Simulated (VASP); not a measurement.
# MnI2 in VASP: a series of runs, part 2 of 2

VASP 6.6.1.

## Step 4: Density of states, PBE+U, collinear spin, antiferromagnetic start

Contents of POSCAR:

```
MnI2
1.0
    4.1600018707      0.0000000000      0.0000000000
   -2.0800009353      3.6026672998      0.0000000000
    0.0000000000      0.0000000000     25.2300000000
I Mn
4 2
Direct
    0.6666666667      0.3333333334      0.2972651605
    0.3333333333      0.6666666666      0.4324217202
    0.6666666667      0.3333333334      0.5675782798
    0.3333333333      0.6666666666      0.7027348395
    0.0000000000      0.0000000000      0.3648434403
    0.0000000000      0.0000000000      0.6351565597
```

Contents of INCAR.step1:

```
PREC = Accurate ; ENCUT = 520
EDIFF = 1E-6 ; ISMEAR = -1
SIGMA = 0.05 ; LREAL = F
LASPH = T ; NELM = 120
ALGO = Fast ; ISIF = 2
LWAVE = F ; LCHARG = T
ISPIN = 2 ; MAGMOM = 0 0 0 0 4 -4
LMAXMIX = 4 ; LDAU = T
LDAUTYPE = 2 ; LDAUL = -1 2
LDAUU = 0 3 ; LDAUJ = 0 0
LDAUPRINT = 1 ; LDIPOL = T
IDIPOL = 3 ; DIPOL = 0.5 0.5 0.500
GGA = PE
```

Contents of KPOINTS.step1:

```
regular mesh
0
Gamma
  5 5 1
```

Contents of INCAR.step2:

```
PREC = Accurate ; ENCUT = 520
EDIFF = 1E-6 ; ISMEAR = 0
SIGMA = 0.05 ; LREAL = F
LASPH = T ; NELM = 120
ALGO = Fast ; ISIF = 2
LWAVE = F ; LCHARG = F
ISPIN = 2 ; MAGMOM = 0 0 0 0 4 -4
LORBIT = 11 ; LMAXMIX = 4
LDAU = T ; LDAUTYPE = 2
LDAUL = -1 2 ; LDAUU = 0 3
LDAUJ = 0 0 ; LDAUPRINT = 1
LDIPOL = T ; IDIPOL = 3
DIPOL = 0.5 0.5 0.500 ; GGA = PE
NEDOS = 1001 ; ICHARG = 11
```

Contents of KPOINTS.step2:

```
regular mesh
0
Gamma
  8 8 1
```

Run with:

```
cat potpaw_PBE.64/I/POTCAR potpaw_PBE.64/Mn_pv/POTCAR > POTCAR
cp INCAR.step1 INCAR
cp KPOINTS.step1 KPOINTS
mpirun -np 1 vasp_std > vasp.out
cp INCAR.step2 INCAR
cp KPOINTS.step2 KPOINTS
mpirun -np 1 vasp_std > vasp.out
```

Wall time 6.7 min (1 thread of Intel Xeon Platinum 8488C (Sapphire Rapids), shared host); peak memory 0.66 GiB.

It converged, with:

```yaml
Net_moment: 0.00 μB per cell
Site_moments: I +0.05, -0.05; Mn +4.55, -4.55 μB
Valence_electrons_inside_the_program's_atomic_spheres: I 4.32; Mn 11.22
```

Levels at points of the mesh, in eV from the valence-band top:
Spin up:
```tsv
k point	band 23	band 24	band 25	band 26	band 27	band 28	band 29	band 30	band 31	band 32
(0.00, 0.00, 0.00)	-0.53	-0.42	-0.42	0.00	0.00	2.82	2.82	2.83	3.44	3.52
(0.50, 0.00, 0.00)	-1.48	-1.46	-1.27	-0.52	-0.24	2.34	2.97	3.21	3.24	3.67
```
Spin down:
```tsv
k point	band 25	band 26	band 27	band 28	band 29	band 30
(0.00, 0.00, 0.00)	-0.42	0.00	0.00	2.82	2.82	2.83
(0.50, 0.00, 0.00)	-1.27	-0.52	-0.24	2.34	2.97	3.21
```

States per cell in windows of 0.5 eV (zero at the valence-band top; states under -8 eV left out):
```
from (eV)    up  down  Mn5_d_up  Mn6_d_down  Mn5_d_down  Mn6_d_up  I1_p_down  I4_p_up
     -8.0  0.00  0.00      0.00        0.00        0.00      0.00       0.00     0.00
     -7.5  0.00  0.00      0.00        0.00        0.00      0.00       0.00     0.00
     -7.0  0.00  0.00      0.00        0.00        0.00      0.00       0.00     0.00
     -6.5  0.00  0.00      0.00        0.00        0.00      0.00       0.00     0.00
     -6.0  0.00  0.00      0.00        0.00        0.00      0.00       0.00     0.00
     -5.5  0.00  0.00      0.00        0.00        0.00      0.00       0.00     0.00
     -5.0  0.03  0.03      0.01        0.01        0.00      0.00       0.00     0.00
     -4.5  2.66  2.66      1.74        1.74        0.00      0.00       0.00     0.00
     -4.0  2.59  2.59      1.88        1.88        0.00      0.00       0.04     0.04
     -3.5  1.92  1.92      0.44        0.44        0.01      0.01       0.16     0.16
     -3.0  1.12  1.12      0.11        0.11        0.01      0.01       0.12     0.12
     -2.5  1.37  1.37      0.09        0.09        0.02      0.02       0.15     0.15
     -2.0  2.09  2.09      0.06        0.06        0.04      0.04       0.30     0.30
     -1.5  2.47  2.47      0.04        0.04        0.10      0.10       0.47     0.47
     -1.0  1.58  1.58      0.13        0.13        0.02      0.02       0.12     0.12
     -0.5  1.10  1.10      0.15        0.15        0.00      0.00       0.02     0.02
      0.0  0.06  0.06      0.01        0.01        0.00      0.00       0.00     0.00
      0.5  0.00  0.00      0.00        0.00        0.00      0.00       0.00     0.00
      1.0  0.00  0.00      0.00        0.00        0.00      0.00       0.00     0.00
      1.5  0.00  0.00      0.00        0.00        0.00      0.00       0.00     0.00
      2.0  0.13  0.13      0.00        0.00        0.08      0.08       0.00     0.00
      2.5  1.09  1.09      0.00        0.00        0.76      0.76       0.01     0.01
      3.0  2.88  2.88      0.00        0.00        2.05      2.05       0.04     0.04
      3.5  0.90  0.90      0.00        0.00        0.68      0.68       0.03     0.03
      4.0  0.00  0.00      0.00        0.00        0.00      0.00       0.00     0.00
      4.5  0.00  0.00      0.00        0.00        0.00      0.00       0.00     0.00
      5.0  0.00  0.00      0.00        0.00        0.00      0.00       0.00     0.00
      5.5  0.00  0.00      0.00        0.00        0.00      0.00       0.00     0.00
```

Eigenvalues of the final occupation matrices:
```csv
site,spin,trace,eigenvalues
site 5 d,1,4.69,0.93 0.93 0.93 0.95 0.95
site 5 d,2,0.20,0.01 0.01 0.01 0.08 0.08
site 6 d,1,0.20,0.01 0.01 0.01 0.08 0.08
site 6 d,2,4.69,0.93 0.93 0.93 0.95 0.95
```

## Step 5: Density of states, PBE+U, collinear spin, antiferromagnetic start

POSCAR is that of step 4.

INCAR.step1: that of step 4 with these lines changed.

```diff
@@ -9,3 +9,3 @@
 LDAUTYPE = 2 ; LDAUL = -1 2
-LDAUU = 0 3 ; LDAUJ = 0 0
+LDAUU = 0 4 ; LDAUJ = 0 0
 LDAUPRINT = 1 ; LDIPOL = T
```

KPOINTS.step1 is that of step 4.

INCAR.step2: that of step 4 with these lines changed.

```diff
@@ -9,3 +9,3 @@
 LDAU = T ; LDAUTYPE = 2
-LDAUL = -1 2 ; LDAUU = 0 3
+LDAUL = -1 2 ; LDAUU = 0 4
 LDAUJ = 0 0 ; LDAUPRINT = 1
```

KPOINTS.step2 is that of step 4.

Run with:

```
cat potpaw_PBE.64/I/POTCAR potpaw_PBE.64/Mn_pv/POTCAR > POTCAR
cp INCAR.step1 INCAR
cp KPOINTS.step1 KPOINTS
mpirun -np 1 vasp_std > vasp.out
cp INCAR.step2 INCAR
cp KPOINTS.step2 KPOINTS
mpirun -np 1 vasp_std > vasp.out
```

Run time: 6.6 min. Hardware: 1 thread of Intel Xeon Platinum 8488C (Sapphire Rapids), shared host; peak memory 0.66 GiB.

Results (log left out):

* Net moment: 0.00 μB per cell
* Site moments: I +0.04, -0.04; Mn +4.59, -4.59 μB
* Valence electrons inside the program's atomic spheres: I 4.32; Mn 11.21

Levels at points of the mesh, in eV from the valence-band top:
Spin up:
```csv
k point,band 23,band 24,band 25,band 26,band 27,band 28,band 29,band 30,band 31,band 32
"(0.00, 0.00, 0.00)",-0.46,-0.36,-0.36,0.00,0.00,3.20,3.23,3.23,3.46,3.91
"(0.50, 0.00, 0.00)",-1.42,-1.37,-1.18,-0.53,-0.25,2.66,3.02,3.56,3.69,4.11
```
Spin down:
```tsv
k point	band 23	band 24	band 25	band 26	band 27	band 28	band 29	band 30	band 31	band 32
(0.00, 0.00, 0.00)	-0.46	-0.36	-0.36	0.00	0.00	3.20	3.23	3.23	3.47	3.91
(0.50, 0.00, 0.00)	-1.42	-1.37	-1.18	-0.53	-0.25	2.66	3.02	3.56	3.69	4.08
```

States per cell in windows of 1 eV (zero at the valence-band top; states under -8 eV left out):
| from (eV) | up | down | Mn5_d_up | Mn6_d_down | Mn5_d_down | Mn6_d_up | I1_p_up | I4_p_down |
| --- | --- | --- | --- | --- | --- | --- | --- | --- |
| -8.0 | 0.00 | 0.00 | 0.00 | 0.00 | 0.00 | 0.00 | 0.00 | 0.00 |
| -7.0 | 0.00 | 0.00 | 0.00 | 0.00 | 0.00 | 0.00 | 0.00 | 0.00 |
| -6.0 | 0.00 | 0.00 | 0.00 | 0.00 | 0.00 | 0.00 | 0.00 | 0.00 |
| -5.0 | 4.91 | 4.91 | 3.93 | 3.93 | 0.00 | 0.00 | 0.12 | 0.12 |
| -4.0 | 2.33 | 2.33 | 0.35 | 0.35 | 0.01 | 0.01 | 0.14 | 0.14 |
| -3.0 | 2.42 | 2.42 | 0.11 | 0.11 | 0.02 | 0.02 | 0.21 | 0.21 |
| -2.0 | 4.54 | 4.54 | 0.07 | 0.07 | 0.12 | 0.12 | 0.40 | 0.40 |
| -1.0 | 2.70 | 2.70 | 0.22 | 0.22 | 0.02 | 0.02 | 0.52 | 0.52 |
| 0.0 | 0.09 | 0.09 | 0.01 | 0.01 | 0.00 | 0.00 | 0.03 | 0.03 |
| 1.0 | 0.00 | 0.00 | 0.00 | 0.00 | 0.00 | 0.00 | 0.00 | 0.00 |
| 2.0 | 0.25 | 0.25 | 0.00 | 0.00 | 0.15 | 0.15 | 0.00 | 0.00 |
| 3.0 | 4.47 | 4.51 | 0.00 | 0.00 | 2.94 | 2.94 | 0.05 | 0.05 |
| 4.0 | 0.28 | 0.24 | 0.00 | 0.00 | 0.20 | 0.20 | 0.00 | 0.00 |
| 5.0 | 0.00 | 0.00 | 0.00 | 0.00 | 0.00 | 0.00 | 0.00 | 0.00 |

Eigenvalues of the final occupation matrices:
```
    site  spin  trace               eigenvalues
site 5 d     1   4.71  0.93 0.93 0.93 0.95 0.95
site 5 d     2   0.17  0.01 0.01 0.01 0.07 0.07
site 6 d     1   0.17  0.01 0.01 0.01 0.07 0.07
site 6 d     2   4.71  0.93 0.93 0.93 0.95 0.95
```

## Step 6: Overview

| level | U | moment (μB) |
| --- | --- | --- |
| PBE | - | 0.00 |
| PBE+U | Mn d U = 2 eV | 0.00 |
| PBE+U | Mn d U = 3 eV | 0.00 |
| PBE+U | Mn d U = 4 eV | 0.00 |

Alike in all rows: task density of states; potentials or basis VASP PAW PBE potentials, release 64 (I, Mn_pv); spin collinear, antiferromagnetic start; cell as given; k mesh 5 × 5 × 1; cutoff (eV) 520; smearing fermi-dirac 0.05 eV.

Total energies depend on the potentials used, so only differences within one code and one set of settings carry meaning.
